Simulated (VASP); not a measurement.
A run of VASP 6.6.1 is set up as follows.

Contents of INCAR:

```
SYSTEM = Zn15NiO16
PREC = Accurate
ENCUT = 450
EDIFF = 1E-5
ISMEAR = 0
SIGMA = 0.03
LREAL = Auto
LASPH = .TRUE.
NELM = 120
ALGO = Normal
ISIF = 2
LWAVE = .FALSE.
LCHARG = .FALSE.
LMAXMIX = 4
LDAU = .TRUE.
LDAUTYPE = 2
LDAUL = 2 -1 -1
LDAUU = 5 0 0
LDAUJ = 0 0 0
LDAUPRINT = 1
GGA = PS
NBANDS = 165
LORBIT = 11
NELECT = 285.0
KPAR = 4
```

File KPOINTS:

```
Automatic mesh
0
G
  3 3 2
  0 0 0
```

POSCAR

```
Zn15NiO16
1.0
    6.4988000000      0.0000000000      0.0000000000
   -3.2494000000      5.6281258941      0.0000000000
    0.0000000000      0.0000000000     10.4076000000
Ni Zn O
1 15 16
Direct
    0.1666666667      0.3333333333      0.0000000000
    0.1666666667      0.3333333333      0.5000000000
    0.1666666667      0.8333333333      0.0000000000
    0.1666666667      0.8333333333      0.5000000000
    0.6666666667      0.3333333333      0.0000000000
    0.6666666667      0.3333333333      0.5000000000
    0.6666666667      0.8333333333      0.0000000000
    0.6666666667      0.8333333333      0.5000000000
    0.3333333333      0.1666666667      0.2500000000
    0.3333333333      0.1666666667      0.7500000000
    0.3333333333      0.6666666667      0.2500000000
    0.3333333333      0.6666666667      0.7500000000
    0.8333333333      0.1666666667      0.2500000000
    0.8333333333      0.1666666667      0.7500000000
    0.8333333333      0.6666666667      0.2500000000
    0.8333333333      0.6666666667      0.7500000000
    0.1666666667      0.3333333333      0.1910500000
    0.1666666667      0.3333333333      0.6910500000
    0.1666666667      0.8333333333      0.1910500000
    0.1666666667      0.8333333333      0.6910500000
    0.6666666667      0.3333333333      0.1910500000
    0.6666666667      0.3333333333      0.6910500000
    0.6666666667      0.8333333333      0.1910500000
    0.6666666667      0.8333333333      0.6910500000
    0.3333333333      0.1666666667      0.4410500000
    0.3333333333      0.1666666667      0.9410500000
    0.3333333333      0.6666666667      0.4410500000
    0.3333333333      0.6666666667      0.9410500000
    0.8333333333      0.1666666667      0.4410500000
    0.8333333333      0.1666666667      0.9410500000
    0.8333333333      0.6666666667      0.4410500000
    0.8333333333      0.6666666667      0.9410500000
```

Potentials or basis: VASP PAW PBE potentials, release 64 (Ni, Zn, O).

The run is started by

```bash
$ cat potpaw_PBE.64/Ni/POTCAR potpaw_PBE.64/Zn/POTCAR potpaw_PBE.64/O/POTCAR > POTCAR
$ mpirun -np 4 vasp_std > vasp.out
```

(1) What does it give for the largest force?

(2) What does it give for the band gap on the k mesh?

## Answers

(1) 2.106 eV/Å.

(2) none (metal or under the smearing width).

Caveat: the k mesh is coarse (spacing up to 0.37 Å⁻¹), so the values aren't converged; the cell is charged against a uniform background, so pressure and absolute levels hang on convention; the PAW data sets were made with another functional, which shifts forces and pressure a little; an odd number of electrons without spin polarisation forces a metal; a magnetic or distorted state may lie lower; the run has no spin polarisation; U without spin polarisation on a metal has little footing.

Timing: the PBEsol+U single point behind this (32 atoms in its input) took 2.8 min of wall time on 4 MPI ranks of Intel Xeon 6975P-C (Granite Rapids). The host was shared with other jobs.
